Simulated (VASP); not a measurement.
## BiTeBr: input slips in a band-gap run and what they do

Some runs for the gap of BiTeBr get a fault in the input on purpose. Which of them show, and how? The starting structure is a computed structure from the Materials Project. The atoms were first relaxed with LDA in that cell, in a run that isn't shown, and the relaxed structure is the one below.

Program: VASP 6.6.1. Level of theory: Kohn-Sham DFT with plane waves and PAW; LDA. Results are calculated unless marked as measured.

## 1. The structure

Symmetry: P3m1, No. 156, trigonal system. Conventional cell: a = 4.310 Å, b = 4.310 Å, c = 6.808 Å, α = 90.00°, β = 90.00°, γ = 120.00°. Bi has 3 Te at 3.02 Å and 3 Br at 3.07 Å nearest. Nearest to Te lie 3 Bi at 3.02 Å. Nearest to Br lie 3 Bi at 3.07 Å. Farther neighbours and most contacts between anions are not listed.

## 2. Reference bands

Contents of INCAR:

```
SYSTEM = BiTeBr
PREC = Accurate
ENCUT = 350
EDIFF = 1E-06
NELM = 100
ISMEAR = 0
SIGMA = 0.03
LREAL = .FALSE.
ALGO = Normal
GGA = CA
NBANDS = 27
LORBIT = 11
LWAVE = .FALSE.
LCHARG = .FALSE.
KPAR = 4
LASPH = .TRUE.
```

Contents of POSCAR:

```
BiTeBr
1.0
    4.3096251506      0.0000000000      0.0000000000
   -2.1548125753      3.7322448612      0.0000000000
    0.0000000000      0.0000000000      6.8077732200
Bi Te Br
1 1 1
Direct
    0.0000000000      0.0000000000      0.0043667971
    0.3333333333      0.6666666667      0.2563603886
    0.6666666667      0.3333333333      0.7392728142
```

Contents of KPOINTS:

```
Automatic mesh
0
Gamma
6 6 4
0 0 0
```

Contents of KPOINTS_OPT:

```
Line mode
10
Line-mode
Reciprocal
  0.00000000   0.00000000   0.00000000 GAMMA
  0.50000000   0.00000000   0.00000000 M

  0.50000000   0.00000000   0.00000000 M
  0.33333333   0.33333333   0.00000000 K

  0.33333333   0.33333333   0.00000000 K
  0.00000000   0.00000000   0.00000000 GAMMA

  0.00000000   0.00000000   0.00000000 GAMMA
  0.00000000   0.00000000   0.50000000 A

  0.00000000   0.00000000   0.50000000 A
  0.50000000   0.00000000   0.50000000 L

  0.50000000   0.00000000   0.50000000 L
  0.33333333   0.33333333   0.50000000 H

  0.33333333   0.33333333   0.50000000 H
  0.00000000   0.00000000   0.50000000 A

  0.50000000   0.00000000   0.50000000 L
  0.50000000   0.00000000   0.00000000 M

  0.33333333   0.33333333   0.00000000 K
  0.33333333   0.33333333   0.50000000 H
```

The projector-augmented-wave data sets are Bi_d, Te and Br (LDA family, release 64).

Launch:

```console
mpirun -np 4 vasp_std
```

What it wrote:

```text
[banner, memory and clock lines left out]
running    4 mpi-ranks, on    1 nodes
 distrk:  each k-point on    1 cores,    4 groups
 distr:  one band on    1 cores,    1 groups

 POSCAR found type information on POSCAR BiTeBr
 POSCAR found :  3 types and       3 ions
 LDA part: xc-table for (Slater(with rela. corr.)+CA(PZ))
 , standard interpolation
 POSCAR, INCAR and KPOINTS ok, starting setup
 FFT: planning ... GRIDC
 FFT: planning ... GRID_SOFT
 FFT: planning ... GRID
 WAVECAR not read
 entering main loop
       N       E                     dE             d eps       ncg     rms          rms(c)
DAV:   1     0.197337157376E+03    0.19734E+03   -0.97739E+03  1320   0.714E+02
DAV:   2     0.698126454062E+01   -0.19036E+03   -0.18071E+03  1471   0.223E+02
DAV:   3    -0.115656572005E+02   -0.18547E+02   -0.18394E+02  1610   0.801E+01
DAV:   4    -0.120788137375E+02   -0.51316E+00   -0.51281E+00  1522   0.156E+01
DAV:   5    -0.121001119155E+02   -0.21298E-01   -0.21297E-01  1926   0.287E+00    0.506E+00
DAV:   6    -0.118007862015E+02    0.29933E+00   -0.73231E-01  1639   0.399E+00    0.344E+00
DAV:   7    -0.117899298731E+02    0.10856E-01   -0.18871E-01  1592   0.152E+00    0.135E+00
DAV:   8    -0.117866288712E+02    0.33010E-02   -0.15850E-02  1612   0.657E-01    0.406E-01
DAV:   9    -0.117864628170E+02    0.16605E-03   -0.24112E-03  1491   0.235E-01    0.968E-02
DAV:  10    -0.117864460417E+02    0.16775E-04   -0.17029E-04  1897   0.581E-02    0.645E-02
DAV:  11    -0.117864532901E+02   -0.72484E-05   -0.43696E-05  1477   0.260E-02    0.187E-02
DAV:  12    -0.117864530407E+02    0.24950E-06   -0.25400E-06  1484   0.845E-03
   1 F= -.11786453E+02 E0= -.11786453E+02  d E =-.158971E-18
 Start KPOINTS_OPT (optional k-point list driver)
k-point batch [1-24\90]
       N       E                     dE             ncg
DAV:   1    -0.718762343051E+03   -0.13339E+05     1312
DAV:   2    -0.521761432758E+04   -0.44989E+04     1492
DAV:   3    -0.567052835572E+04   -0.45291E+03     1588
DAV:   4    -0.568350200690E+04   -0.12974E+02     1562
DAV:   5    -0.568403520441E+04   -0.53320E+00     1916
DAV:   6    -0.568404876986E+04   -0.13565E-01     1652
DAV:   7    -0.568404907838E+04   -0.30852E-03     1977
DAV:   8    -0.568404908110E+04   -0.27126E-05     1268
DAV:   9    -0.568404908130E+04   -0.20574E-06     1102
[...]
k-point batch [73-90\90]
       N       E                     dE             ncg
DAV:   1     0.166952980748E+04   -0.13290E+05      980
DAV:   2    -0.171235162424E+04   -0.33819E+04     1136
DAV:   3    -0.204085522177E+04   -0.32850E+03     1205
DAV:   4    -0.204977428314E+04   -0.89191E+01     1189
DAV:   5    -0.205014221286E+04   -0.36793E+00     1447
DAV:   6    -0.205015075836E+04   -0.85455E-02     1263
DAV:   7    -0.205015085139E+04   -0.93032E-04     1487
DAV:   8    -0.205015085255E+04   -0.11544E-05      956
DAV:   9    -0.205015085272E+04   -0.16730E-06      855
```

Elapsed: 41 s, on 4 MPI ranks of Intel Xeon Platinum 8375C at 2.90GHz (Ice Lake), shared host; peak memory 0.78 GiB.

The logs omit lines about the potential files and the build; timing stands in the text.

From OUTCAR (step 2):

```text
ion  position               nearest neighbor table
   1  0.000  0.000  0.004-   2 3.02   2 3.02   2 3.02   3 3.07   3 3.07   3 3.07
   2  0.333  0.667  0.256-   1 3.02   1 3.02   1 3.02
   3  0.667  0.333  0.739-   1 3.07   1 3.07   1 3.07

  LATTYP: Found a hexagonal cell.
 ALAT       =     4.3096251506
 C/A-ratio  =     1.5796671363

 Subroutine GETGRP returns: Found  6 space group operations
 (whereof  6 operations were pure point group operations)

The static configuration has the point symmetry C_3v.

 Found     24 irreducible k-points:

   k-points           NKPTS =     24   k-points in BZ     NKDIM =     24   number of bands    NBANDS=     27

   dimension x,y,z NGX =    28 NGY =   28 NGZ =   42
   dimension x,y,z NGXF=    56 NGYF=   56 NGZF=   84

   ENCUT  =  350.0 eV  25.72 Ry    5.07 a.u.   6.57  6.57 10.38*2*pi/ulx,y,z

   NELECT =      28.0000    total number of electrons

 k-points in reciprocal lattice and weights: Automatic mesh
   0.00000000  0.00000000  0.00000000       0.007
   0.16666667 -0.00000000  0.00000000       0.042
   0.33333333 -0.00000000  0.00000000       0.042
   0.50000000  0.00000000  0.00000000       0.021
   0.16666667  0.16666667  0.00000000       0.042
   0.33333333  0.16666667  0.00000000       0.083
   0.33333333  0.33333333  0.00000000       0.014
   0.00000000  0.00000000  0.25000000       0.014
   0.16666667 -0.00000000  0.25000000       0.042
[...]
0.33333333  0.16666667  0.50000000       0.083
   0.33333333  0.33333333  0.50000000       0.014

 average (electrostatic) potential at core
       1-107.7448       2 -91.3846       3 -67.9824

 E-fermi :   3.0032

 k-point     1 :       0.0000    0.0000    0.0000
  band No.  band energies     occupation
    ...
     10       1.0514      2.00000
     11       1.0514      2.00000
     12       2.2029      2.00000
     13       2.3440      2.00000
     14       2.3440      2.00000
     15       4.3596      0.00000
     16       5.3053      0.00000
     17       5.3053      0.00000
     18       9.0161      0.00000
     19      10.1585      0.00000
    ...

 k-point     2 :       0.1667   -0.0000    0.0000
  band No.  band energies     occupation
    ...
     10       0.7112      2.00000
     11       0.7639      2.00000
     12       2.0404      2.00000
     13       2.2457      2.00000
     14       2.6434      2.00000
     15       4.6866      0.00000
     16       5.5280      0.00000
     17       5.6117      0.00000
     18       8.9501      0.00000
     19       9.9436      0.00000
    ...

 k-point     3 :       0.3333   -0.0000    0.0000
  band No.  band energies     occupation
    ...
     10      -0.0016      2.00000
     11       0.2988      2.00000
     12       1.5399      2.00000
     13       2.0663      2.00000
     14       2.4100      2.00000
     15       4.8195      0.00000
     16       5.9545      0.00000
     17       6.5305      0.00000
     18       8.0725      0.00000
     19      10.2866      0.00000
    ...

  Total       -1.2184784     -1.2184784     -1.0371023     -0.0000000     -0.0000000      0.0000000
  in kB      -17.8284555    -17.8284555    -15.1746073     -0.0000000     -0.0000000      0.0000000
  external PRESSURE =     -16.9438394 kB  Pullay stress =       0.0000000 kB

  energy-cutoff  :      350.00
  volume of cell :      109.50
      direct lattice vectors                 reciprocal lattice vectors
     4.309625151  0.000000000  0.000000000     0.232038742  0.133967630  0.000000000
    -2.154812575  3.732244861  0.000000000     0.000000000  0.267935261  0.000000000
     0.000000000  0.000000000  6.807773220     0.000000000  0.000000000  0.146890910

 POSITION                                       TOTAL-FORCE (eV/Angst)
 -----------------------------------------------------------------------------------
      0.00000      0.00000      0.02973        -0.000000      0.000000      0.003535
     -0.00000      2.48816      1.74524        -0.000000      0.000000     -0.000230
      2.15481      1.24408      5.03280         0.000000      0.000000     -0.003305
 -----------------------------------------------------------------------------------
    total drift:                                0.000000      0.000000     -0.001283

  FREE ENERGIE OF THE ION-ELECTRON SYSTEM (eV)
  ---------------------------------------------------
  free  energy   TOTEN  =       -11.7864530407 eV

  energy  without entropy=      -11.7864530407  energy(sigma->0) =      -11.78645304

 total charge
# of ion       s       p       d       tot
------------------------------------------
    1        1.622   1.085   9.949  12.656
    2        1.404   1.936   0.022   3.362
    3        1.622   3.186   0.012   4.820
--------------------------------------------------
tot          4.647   6.207   9.983  20.838

[... 3 further parts left out ...]
```

Spin-orbit coupling is off here; with elements this heavy it can split and shift levels by tenths of an eV, and by up to about 1 eV where a band edge is a 6p state.

The reference gap is 1.095 eV.

## 3. Bands with a cutoff far too low

A slip made on purpose: a cutoff far too low. Against step 2 the input has ENCUT = 110 (also changed: NELM).

Changes to INCAR since step 2:

```diff
@@ -2,5 +2,5 @@
 PREC = Accurate
-ENCUT = 350
+ENCUT = 110
 EDIFF = 1E-06
-NELM = 100
+NELM = 60
 ISMEAR = 0
```

POSCAR is that of step 2.

KPOINTS is that of step 2.

KPOINTS_OPT is that of step 2.

Launch:

```console
mpirun -np 4 vasp_std
```

What it wrote:

```text
[... set-up lines as in an earlier step ...]
 entering main loop
       N       E                     dE             d eps       ncg     rms          rms(c)
DAV:   1     0.106545441492E+03    0.10655E+03   -0.58290E+03  1696   0.253E+02
DAV:   2     0.500894169729E+02   -0.56456E+02   -0.54969E+02  1604   0.935E+01
DAV:   3     0.487073568999E+02   -0.13821E+01   -0.13762E+01  1495   0.132E+01
DAV:   4     0.487023818431E+02   -0.49751E-02   -0.49746E-02  1558   0.854E-01
[...]
DAV:  12     0.633738506920E+02    0.25238E-04   -0.83128E-05  1496   0.343E-02    0.565E-02
DAV:  13     0.633738601302E+02    0.94382E-05   -0.34182E-05  1435   0.215E-02    0.124E-02
DAV:  14     0.633738607883E+02    0.65807E-06   -0.37716E-06  1382   0.791E-03
   1 F= 0.63373861E+02 E0= 0.63373861E+02  d E =-.766653E-22
 Start KPOINTS_OPT (optional k-point list driver)
k-point batch [1-24\90]
       N       E                     dE             ncg
DAV:   1    -0.416002761507E+04   -0.11418E+05     1747
DAV:   2    -0.551001494271E+04   -0.13500E+04     1591
DAV:   3    -0.554964729859E+04   -0.39632E+02     1511
DAV:   4    -0.554982688572E+04   -0.17959E+00     1550
DAV:   5    -0.554982770779E+04   -0.82206E-03     1572
DAV:   6    -0.554982771301E+04   -0.52218E-05     1525
DAV:   7    -0.554982771305E+04   -0.40151E-07     1163
[...]
k-point batch [73-90\90]
       N       E                     dE             ncg
DAV:   1    -0.170848154147E+04   -0.10037E+05     1295
DAV:   2    -0.272970871919E+04   -0.10212E+04     1215
DAV:   3    -0.275912077840E+04   -0.29412E+02     1125
DAV:   4    -0.275925635405E+04   -0.13558E+00     1210
DAV:   5    -0.275925700639E+04   -0.65234E-03     1159
DAV:   6    -0.275925701073E+04   -0.43468E-05     1189
DAV:   7    -0.275925701077E+04   -0.33378E-07      884
```

Elapsed: 4.2 s, on 4 MPI ranks; peak memory 0.47 GiB; 14 s of CPU time.

From OUTCAR (step 3):

```text
  Total     -402.8190878   -402.8190878   -402.3318980     -0.0000000      0.0000000     -0.0000000
  in kB    -5893.9428186  -5893.9428185  -5886.8143860     -0.0000000      0.0000000     -0.0000000
  external PRESSURE =   -5891.5666744 kB  Pullay stress =       0.0000000 kB

 POSITION                                       TOTAL-FORCE (eV/Angst)
 -----------------------------------------------------------------------------------
      0.00000      0.00000      0.02973        -0.000000      0.000000     -0.146795
     -0.00000      2.48816      1.74524        -0.000000      0.000000     -0.682429
      2.15481      1.24408      5.03280         0.000000     -0.000000      0.829224
 -----------------------------------------------------------------------------------
    total drift:                                0.000012      0.000002      0.004413

  FREE ENERGIE OF THE ION-ELECTRON SYSTEM (eV)
  ---------------------------------------------------
  free  energy   TOTEN  =        63.3738607883 eV

  energy  without entropy=       63.3738607883  energy(sigma->0) =       63.37386079

[... 1 part as in an earlier step ...]

[... 2 further parts left out ...]
[key lines of the parts left out:]
E-fermi :   2.6518
```

With a cutoff far too low the gap is 0.842 eV, -0.253 eV from the reference.

## 4. Bands with a k mesh far too coarse and no band path

A slip made on purpose: a k mesh far too coarse and no band path. Against step 2 the input has a 3×3×3 mesh and no band path (also changed: NELM, NBANDS, KPAR and NCORE).

Contents of INCAR:

```
SYSTEM = BiTeBr
PREC = Accurate
ENCUT = 350
EDIFF = 1E-06
NELM = 60
ISMEAR = 0
SIGMA = 0.03
LREAL = .FALSE.
ALGO = Normal
GGA = CA
NBANDS = 20
LORBIT = 11
LWAVE = .FALSE.
LCHARG = .FALSE.
KPAR = 2
NCORE = 2
LASPH = .TRUE.
```

POSCAR is that of step 3.

Contents of KPOINTS:

```
Automatic mesh
0
Gamma
3 3 3
0 0 0
```

Launch:

```console
mpirun -np 4 vasp_std
```

What it wrote:

```text
[banner, memory and clock lines left out]
running    4 mpi-ranks, on    1 nodes
[...]
LDA part: xc-table for (Slater(with rela. corr.)+CA(PZ))
 , standard interpolation
 POSCAR, INCAR and KPOINTS ok, starting setup
[...]
entering main loop
       N       E                     dE             d eps       ncg     rms          rms(c)
DAV:   1     0.193938976168E+03    0.19394E+03   -0.10443E+04   296   0.959E+02
DAV:   2     0.491250874014E+01   -0.18903E+03   -0.18398E+03   336   0.272E+02
DAV:   3    -0.116457882091E+02   -0.16558E+02   -0.16371E+02   360   0.940E+01
DAV:   4    -0.120318813110E+02   -0.38609E+00   -0.38568E+00   324   0.172E+01
[...]
DAV:  10    -0.117400462114E+02    0.11182E-04   -0.14647E-04   392   0.737E-02    0.609E-02
DAV:  11    -0.117400547549E+02   -0.85435E-05   -0.36980E-05   328   0.307E-02    0.179E-02
DAV:  12    -0.117400545283E+02    0.22666E-06   -0.22501E-06   232   0.110E-02
   1 F= -.11740055E+02 E0= -.11740055E+02  d E =-.917496E-16
```

The job ended after 3.6 s (4 MPI ranks; peak memory 0.54 GiB; 11 s of CPU time).

OUTCAR, selected parts (step 4):

```text
  Total       -1.1055796     -1.1055796     -1.2163455      0.0000000      0.0000000      0.0000000
  in kB      -16.1765500    -16.1765500    -17.7972472      0.0000000      0.0000000      0.0000000
  external PRESSURE =     -16.7167824 kB  Pullay stress =       0.0000000 kB

 POSITION                                       TOTAL-FORCE (eV/Angst)
 -----------------------------------------------------------------------------------
      0.00000      0.00000      0.02973         0.000000     -0.000000      0.189899
     -0.00000      2.48816      1.74524        -0.000000      0.000000     -0.149658
      2.15481      1.24408      5.03280        -0.000000      0.000000     -0.040242
 -----------------------------------------------------------------------------------
    total drift:                                0.000000      0.000000     -0.001488

  FREE ENERGIE OF THE ION-ELECTRON SYSTEM (eV)
  ---------------------------------------------------
  free  energy   TOTEN  =       -11.7400545283 eV

  energy  without entropy=      -11.7400545283  energy(sigma->0) =      -11.74005453

[... 1 part as in an earlier step ...]

[... 2 further parts left out ...]
[key lines of the parts left out:]
E-fermi :   2.8428
```

With a k mesh far too coarse and no band path the gap is 1.423 eV, +0.328 eV from the reference, read on the mesh alone.

## 5. Bands with a fixed density without a density file

A slip made on purpose: a fixed density without a density file. Against step 2 the input has ICHARG = 11 (also changed: NELM).

Changes to INCAR since step 4:

```diff
@@ -10,3 +10,3 @@
 GGA = CA
-NBANDS = 20
+NBANDS = 27
 LORBIT = 11
@@ -14,4 +14,4 @@
 LCHARG = .FALSE.
-KPAR = 2
-NCORE = 2
+KPAR = 4
 LASPH = .TRUE.
+ICHARG = 11
```

POSCAR is that of step 4.

Contents of KPOINTS:

```
Automatic mesh
0
Gamma
6 6 4
0 0 0
```

KPOINTS_OPT is that of step 3.

Launch:

```console
mpirun -np 4 vasp_std
```

What it wrote:

```text
[banner, memory and clock lines left out]
running    4 mpi-ranks, on    1 nodes
[...]
LDA part: xc-table for (Slater(with rela. corr.)+CA(PZ))
 , standard interpolation
 POSCAR, INCAR and KPOINTS ok, starting setup
[...]
WARNING: CHGCAR is incomplete
|                                                                             |
|     EEEEEEE  RRRRRR   RRRRRR   OOOOOOO  RRRRRR      ###     ###     ###     |
|     E        R     R  R     R  O     O  R     R     ###     ###     ###     |
|     E        R     R  R     R  O     O  R     R     ###     ###     ###     |
|     EEEEE    RRRRRR   RRRRRR   O     O  RRRRRR       #       #       #      |
|     E        R   R    R   R    O     O  R   R                               |
|     E        R    R   R    R   O     O  R    R      ###     ###     ###     |
|     EEEEEEE  R     R  R     R  OOOOOOO  R     R     ###     ###     ###     |
|                                                                             |
|     ERROR: charge density could not be read from file CHGCAR for            |
|     ICHARG>10                                                               |
|                                                                             |
|       ---->  I REFUSE TO CONTINUE WITH THIS SICK JOB ... BYE!!! <----       |
|                                                                             |

1
1
1
1
```

It took 5 s on 4 MPI ranks.

VASP stopped with this message: “ERROR: charge density could not be read from file CHGCAR for ICHARG>10”.

[end of part 1 of 2]

[Lines on the potential files, build, host, timing and source positions are cut from VASP's logs without a mark.]

[Logs are printed without paths, hosts, clocks, repeated set-up lines and the standing remarks that a program may print on its own settings, such as how far it seeks lower states.]

[Hosts, paths, dates, database ids (printed as entryN), source tags and the programs' standing remarks are cut or masked in the printed files.]
